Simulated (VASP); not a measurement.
# CuBiSeO: band edges, masses and strain, part 3 of 3

Wanted: where the band edges of CuBiSeO lie, how heavy the carriers are and how strain moves the gap. The start is a computed cell from the Materials Project.

VASP 6.6.1, plane waves and PAW; the level of theory is named at each step.

Still holding for the runs below: This run has no spin polarisation, although Cu can carry a moment.

So far. Step 3 (Bands on a dense mesh): At -5.7 GPa the cell is away from the equilibrium volume of this level: left free, it would shrink.

**4. Bands with spin-orbit coupling**

This step: LDA, spin-orbit coupling, no spin polarisation; plane waves and PAW (Cu, Bi_d, Se, O) (VASP 6.6.1).

Spin-orbit coupling can split and shift the band edges, more so for heavy elements, so the bands are solved again with spinors.

INCAR reads:

```
SYSTEM = CuBiSeO
PREC = Accurate
ENCUT = 520
EDIFF = 1E-06
NELM = 100
ISMEAR = 0
SIGMA = 0.02
LREAL = .FALSE.
ALGO = Normal
GGA = CA
LNONCOLLINEAR = .TRUE.
MAGMOM = 0 0 0 0 0 0 0 0 0 0 0 0 0 0 0 0 0 0 0 0 0 0 0 0
NBANDS = 94
GGA_COMPAT = .FALSE.
LASPH = .TRUE.
LSORBIT = .TRUE.
LMAXMIX = 4
LORBIT = 11
LWAVE = .FALSE.
LCHARG = .FALSE.
KPAR = 8
ISIF = 2
```

POSCAR reads:

```
CuBiSeO
1.0
    3.9497130000      0.0000000000      0.0000000000
    0.0000000000      3.9497130000      0.0000000000
    0.0000000000      0.0000000000      9.0675050000
Cu Bi Se O
2 2 2 2
Direct
    0.0000000000      0.0000000000      0.5000000000
    0.5000000000      0.5000000000      0.5000000000
    0.0000000000      0.5000000000      0.8627160189
    0.5000000000      0.0000000000      0.1372839811
    0.5000000000      0.0000000000      0.6677103666
    0.0000000000      0.5000000000      0.3322896334
    0.5000000000      0.5000000000      0.0000000000
    0.0000000000      0.0000000000      0.0000000000
```

KPOINTS reads:

```
Automatic mesh
0
Gamma
8 8 4
0 0 0
```

KPOINTS_OPT reads:

```
Line mode
16
Line-mode
Reciprocal
  0.00000000   0.00000000   0.00000000 GAMMA
  0.00000000   0.50000000   0.00000000 X

  0.00000000   0.50000000   0.00000000 X
  0.50000000   0.50000000   0.00000000 M

  0.50000000   0.50000000   0.00000000 M
  0.00000000   0.00000000   0.00000000 GAMMA

  0.00000000   0.00000000   0.00000000 GAMMA
  0.00000000   0.00000000   0.50000000 Z

  0.00000000   0.00000000   0.50000000 Z
  0.00000000   0.50000000   0.50000000 R

  0.00000000   0.50000000   0.50000000 R
  0.50000000   0.50000000   0.50000000 A

  0.50000000   0.50000000   0.50000000 A
  0.00000000   0.00000000   0.50000000 Z

  0.00000000   0.50000000   0.00000000 X
  0.00000000   0.50000000   0.50000000 R

  0.50000000   0.50000000   0.00000000 M
  0.50000000   0.50000000   0.50000000 A
```

Potentials, in the order of the species: Cu, Bi_d, Se and O (LDA family, release 64).

The run is started by

```
> mpirun -np 8 vasp_ncl
```

The log of the run:

```text
[... set-up lines as in an earlier step ...]
 entering main loop
       N       E                     dE             d eps       ncg     rms          rms(c)
DAV:   1     0.101128162190E+04    0.10113E+04   -0.33629E+04  8492   0.208E+03
DAV:   2     0.183728568573E+03   -0.82755E+03   -0.79395E+03  8508   0.599E+02
DAV:   3    -0.212297725406E+02   -0.20496E+03   -0.19248E+03  9590   0.279E+02
DAV:   4    -0.488983270109E+02   -0.27669E+02   -0.26781E+02 12432   0.103E+02
DAV:   5    -0.500810206375E+02   -0.11827E+01   -0.11669E+01 13240   0.245E+01    0.164E+01
DAV:   6    -0.481433503284E+02    0.19377E+01   -0.54522E+01 13408   0.110E+02    0.117E+01
DAV:   7    -0.447450661458E+02    0.33983E+01   -0.14214E+01 11264   0.797E+01    0.443E+00
DAV:   8    -0.448536582735E+02   -0.10859E+00   -0.44894E+00 13560   0.182E+01    0.204E+00
DAV:   9    -0.448251754008E+02    0.28483E-01   -0.42528E-01 12410   0.957E+00    0.555E-01
DAV:  10    -0.448261595823E+02   -0.98418E-03   -0.98809E-02 11616   0.525E+00    0.447E-01
DAV:  11    -0.448227158779E+02    0.34437E-02   -0.21487E-02 12624   0.235E+00    0.998E-02
DAV:  12    -0.448228479980E+02   -0.13212E-03   -0.22001E-03 12640   0.365E-01    0.483E-02
DAV:  13    -0.448228692803E+02   -0.21282E-04   -0.31827E-04 13054   0.191E-01    0.277E-02
DAV:  14    -0.448228609610E+02    0.83194E-05   -0.67434E-05 13704   0.922E-02    0.134E-02
DAV:  15    -0.448228615692E+02   -0.60822E-06   -0.10627E-05 11830   0.276E-02    0.106E-02
DAV:  16    -0.448228602335E+02    0.13357E-05   -0.51143E-06  9688   0.343E-02    0.338E-03
DAV:  17    -0.448228601187E+02    0.11481E-06   -0.79065E-07  5378   0.916E-03
   1 F= -.44822860E+02 E0= -.44822774E+02  d E =-.172428E-03  mag=     0.0000    -0.0000     0.0000
 Start KPOINTS_OPT (optional k-point list driver)
k-point batch [1-45\144]
       N       E                     dE             ncg
DAV:   1     0.346292232407E+05   -0.36250E+05     8488
DAV:   2    -0.218157898303E+04   -0.36811E+05     8468
DAV:   3    -0.111269537763E+05   -0.89454E+04     9264
DAV:   4    -0.122746222130E+05   -0.11477E+04    12200
DAV:   5    -0.123221929568E+05   -0.47571E+02    13008
DAV:   6    -0.123234273577E+05   -0.12344E+01    12944
DAV:   7    -0.123234821409E+05   -0.54783E-01    13564
DAV:   8    -0.123234853304E+05   -0.31895E-02    13214
DAV:   9    -0.123234855401E+05   -0.20973E-03    13178
DAV:  10    -0.123234855551E+05   -0.14939E-04     9654
DAV:  11    -0.123234855563E+05   -0.12125E-05     6740
DAV:  12    -0.123234855567E+05   -0.39687E-06     6044
[...]
k-point batch [136-144\144]
       N       E                     dE             ncg
DAV:   1     0.709659293789E+05   -0.17362E+05     1692
DAV:   2     0.636465253550E+05   -0.73194E+04     1692
DAV:   3     0.619703303446E+05   -0.16762E+04     1890
DAV:   4     0.617802386962E+05   -0.19009E+03     2408
DAV:   5     0.617735962270E+05   -0.66425E+01     2536
DAV:   6     0.617734067231E+05   -0.18950E+00     2564
DAV:   7     0.617733970200E+05   -0.97031E-02     2728
DAV:   8     0.617733963716E+05   -0.64837E-03     2644
DAV:   9     0.617733963193E+05   -0.52384E-04     2456
DAV:  10     0.617733963144E+05   -0.48647E-05     1948
DAV:  11     0.617733963139E+05   -0.49720E-06     1328
```

It took 15 min on 8 MPI ranks of AMD EPYC 7R43, shared host; peak memory 12 GiB; 2.1 h of CPU time.

Parts of OUTCAR (step 4):

```text
 Found     45 irreducible k-points:

   k-points           NKPTS =     45   k-points in BZ     NKDIM =     45   number of bands    NBANDS=     94

   NELECT =      76.0000    total number of electrons

 E-fermi :   6.6711

 k-point     1 :       0.0000    0.0000    0.0000
  band No.  band energies     occupation
    ...
     74       6.1992      1.00000
     75       6.4589      1.00000
     76       6.4589      1.00000
     77       6.6632      0.71305
     78       6.6632      0.71305
     79       7.2640      0.00000
     80       7.2640      0.00000
     81       9.2080      0.00000
     82       9.2080      0.00000
     83       9.9893      0.00000
    ...

 k-point     2 :       0.1250    0.0000    0.0000
  band No.  band energies     occupation
    ...
     72       5.8729      1.00000
     73       6.1514      1.00000
     74       6.1514      1.00000
     75       6.4096      1.00000
     76       6.4096      1.00000
     77       7.2701      0.00000
     78       7.2701      0.00000
     79       7.4398      0.00000
     80       7.4398      0.00000
     81       8.8590      0.00000
    ...

  Total       -4.9081431     -4.9081431     -4.1427690      0.0000000      0.0000000      0.0000000
  in kB      -55.5915666    -55.5915666    -46.9226374      0.0000000      0.0000000      0.0000000
  external PRESSURE =     -52.7019236 kB  Pullay stress =       0.0000000 kB

 POSITION                                       TOTAL-FORCE (eV/Angst)
 -----------------------------------------------------------------------------------
      0.00000      0.00000      4.53375        -0.000000     -0.000000     -0.000000
      1.97486      1.97486      4.53375         0.000000     -0.000000     -0.000000
      0.00000      1.97486      7.82268        -0.000000     -0.000000      0.004785
      1.97486      0.00000      1.24482         0.000000     -0.000000     -0.004785
      1.97486      0.00000      6.05447        -0.000000     -0.000000     -0.109054
      0.00000      1.97486      3.01304        -0.000000     -0.000000      0.109054
      1.97486      1.97486      0.00000        -0.000000      0.000000     -0.000000
      0.00000      0.00000      0.00000        -0.000000     -0.000000     -0.000000
 -----------------------------------------------------------------------------------
    total drift:                                0.000000      0.000000      0.000000

  FREE ENERGIE OF THE ION-ELECTRON SYSTEM (eV)
  ---------------------------------------------------
  free  energy   TOTEN  =       -44.8228601187 eV

  energy  without entropy=      -44.8226876907  energy(sigma->0) =      -44.82277390

 Spin-Orbit-Coupling matrix elements
 Ion:    1  E_soc:     -0.0101659
 Ion:    2  E_soc:     -0.0101659
 Ion:    3  E_soc:     -1.1621038
 Ion:    4  E_soc:     -1.1621038
 Ion:    5  E_soc:     -0.0405404
 Ion:    6  E_soc:     -0.0405404
 Ion:    7  E_soc:     -0.0007705
 Ion:    8  E_soc:     -0.0007705

 total charge
# of ion       s       p       d       tot
------------------------------------------
    1        0.356   0.324   9.274   9.953
    2        0.356   0.324   9.274   9.953
    3        1.625   0.927  10.004  12.555
    4        1.625   0.927  10.004  12.555
    5        1.453   2.338   0.049   3.839
    6        1.453   2.338   0.049   3.839
    7        1.573   3.363   0.000   4.936
    8        1.573   3.363   0.000   4.936
--------------------------------------------------
tot         10.013  13.902  38.652  62.567

 magnetization (x)
# of ion       s       p       d       tot
------------------------------------------
    1        0.000   0.000   0.000   0.000
    2        0.000   0.000   0.000   0.000
    3        0.000   0.000   0.000   0.000
    4        0.000   0.000   0.000   0.000
    5        0.000  -0.000   0.000  -0.000
    6        0.000  -0.000   0.000  -0.000
    7        0.000   0.000   0.000   0.000
    8        0.000   0.000   0.000   0.000
--------------------------------------------------
tot          0.000  -0.000   0.000  -0.000

 magnetization (y)
# of ion       s       p       d       tot
------------------------------------------
    1       -0.000   0.000   0.000  -0.000
    2       -0.000  -0.000   0.000  -0.000
    3        0.000   0.000   0.000   0.000
    4        0.000   0.000   0.000   0.000
    5       -0.000  -0.000   0.000  -0.000
    6        0.000  -0.000   0.000  -0.000
    7        0.000   0.000   0.000   0.000
    8        0.000  -0.000   0.000  -0.000
--------------------------------------------------
tot         -0.000   0.000   0.000   0.000

 magnetization (z)
# of ion       s       p       d       tot
------------------------------------------
    1        0.000   0.000   0.000   0.000
    2        0.000   0.000  -0.000  -0.000
    3        0.000   0.000   0.000   0.000
    4        0.000   0.000   0.000   0.000
    5        0.000   0.000   0.000   0.000
    6        0.000   0.000   0.000   0.000
    7        0.000  -0.000   0.000  -0.000
    8        0.000   0.000   0.000   0.000
--------------------------------------------------
tot          0.000   0.000   0.000   0.000

[... 8 parts as in an earlier step ...]

[... 5 further parts left out ...]
```

LASPH is switched on together with spin-orbit coupling, so the change from the scalar run holds both.

Numbers from this step:

* SCF cycles: 17
* bands: 94
* irreducible k-points: 45
* free energy (TOTEN): -44.82 eV
* energy at zero smearing: -44.82 eV
* Fermi energy: 6.671 eV
* pressure: -5.270 GPa

The spin moment in the PAW sphere vanishes on all atoms.

On-site spin-orbit energy by atom:

```csv
atom,on-site spin-orbit energy (eV)
Cu1,-0.01
Cu2,-0.01
Bi3,-1.16
Bi4,-1.16
Se5,-0.04
Se6,-0.04
O7,0.00
O8,0.00
```

The electronic bands at the labelled points (eV, zero at the Fermi level; # counts the bands kept):

```csv
point,#41,#42,#43,#44,#45,#46,#47,#48
Γ,-0.47,-0.47,-0.21,-0.21,-0.01,-0.01,0.59,0.59
0.53 of the way,-0.48,-0.48,-0.19,-0.19,0.78,0.78,1.55,1.55
X,-0.28,-0.28,-0.28,-0.28,1.39,1.39,1.39,1.39
0.53 of the way,-1.16,-1.16,-1.08,-1.08,1.17,1.17,1.52,1.52
M,-1.34,-1.34,-1.34,-1.34,0.35,0.35,0.35,0.35
0.53 of the way,-0.73,-0.73,-0.39,-0.39,0.69,0.69,1.74,1.74
Γ,-0.47,-0.47,-0.21,-0.21,-0.01,-0.01,0.59,0.59
0.47 of the way,-0.38,-0.38,-0.10,-0.10,0.03,0.03,0.35,0.35
Z,-0.22,-0.22,-0.20,-0.20,0.05,0.05,0.22,0.22
0.47 of the way,-0.65,-0.65,-0.01,-0.01,1.09,1.09,1.24,1.24
R,-0.30,-0.30,-0.30,-0.30,1.30,1.30,1.30,1.30
0.47 of the way,-0.84,-0.84,-0.79,-0.79,0.83,0.83,1.19,1.19
A,-1.17,-1.17,-1.17,-1.17,1.09,1.09,1.09,1.09
0.47 of the way,-1.05,-1.05,-0.45,-0.45,0.61,0.61,2.14,2.14
Z,-0.22,-0.22,-0.20,-0.20,0.05,0.05,0.22,0.22
jump to X,-0.28,-0.28,-0.28,-0.28,1.39,1.39,1.39,1.39
0.47 of the way,-0.29,-0.29,-0.29,-0.29,1.35,1.35,1.35,1.35
R,-0.30,-0.30,-0.30,-0.30,1.30,1.30,1.30,1.30
jump to M,-1.34,-1.34,-1.34,-1.34,0.35,0.35,0.35,0.35
0.53 of the way,-1.23,-1.23,-1.23,-1.23,0.69,0.69,0.69,0.69
A,-1.17,-1.17,-1.17,-1.17,1.09,1.09,1.09,1.09
```

Of the projections kept (Cu, Bi, Se, O), the largest for each band there; the rest of the weight can lie on other orbitals:

```csv
point,#41,#42,#43,#44,#45,#46,#47,#48
Γ,Cu 0.50,Cu 0.50,Cu 0.53,Cu 0.53,Bi 0.67,Bi 0.67,Bi 0.45,Bi 0.45
X,Cu 0.59,Cu 0.59,Cu 0.59,Cu 0.59,Bi 0.43,Bi 0.43,Bi 0.43,Bi 0.43
M,Cu 0.92,Cu 0.92,Cu 0.92,Cu 0.92,Bi 0.46,Bi 0.46,Bi 0.46,Bi 0.46
Γ,Cu 0.50,Cu 0.50,Cu 0.53,Cu 0.53,Bi 0.67,Bi 0.67,Bi 0.45,Bi 0.45
Z,Bi 0.66,Bi 0.66,Cu 0.47,Cu 0.47,Cu 0.52,Cu 0.52,Bi 0.40,Bi 0.40
R,Cu 0.59,Cu 0.59,Cu 0.59,Cu 0.59,Bi 0.45,Bi 0.45,Bi 0.45,Bi 0.45
```

Force by atom:

```
atom  x (eV/Å)  y (eV/Å)  z (eV/Å)   size
 Cu1     0.000     0.000     0.000  0.000
 Cu2     0.000     0.000     0.000  0.000
 Bi3     0.000     0.000     0.005  0.005
 Bi4     0.000     0.000    -0.005  0.005
 Se5     0.000     0.000    -0.109  0.109
 Se6     0.000     0.000     0.109  0.109
  O7     0.000     0.000     0.000  0.000
  O8     0.000     0.000     0.000  0.000
```

Forces of up to 0.11 eV/Å remain, so this geometry is not at rest at this level.

**5. Outcome**

```yaml
gap_lda: none
gap_with_spin_orbit_coupling: none
```

What this shows: At this level the bands overlap or touch. Masses were not obtained, since there is no gap at this level. The strain response was not obtained, since there is no gap at this level.

[Lines on the potential files, build, host, timing and source positions are cut from VASP's logs without a mark.]

[Logs are printed without paths, hosts, clocks, repeated set-up lines and the standing remarks that a program may print on its own settings, such as how far it seeks lower states.]

[Hosts, paths, dates, database ids (printed as entryN), source tags and the programs' standing remarks are cut or masked in the printed files.]

[In band tables of VASP the shares of atoms and orbitals are scaled to a sum of 1 inside the atoms' spheres.]
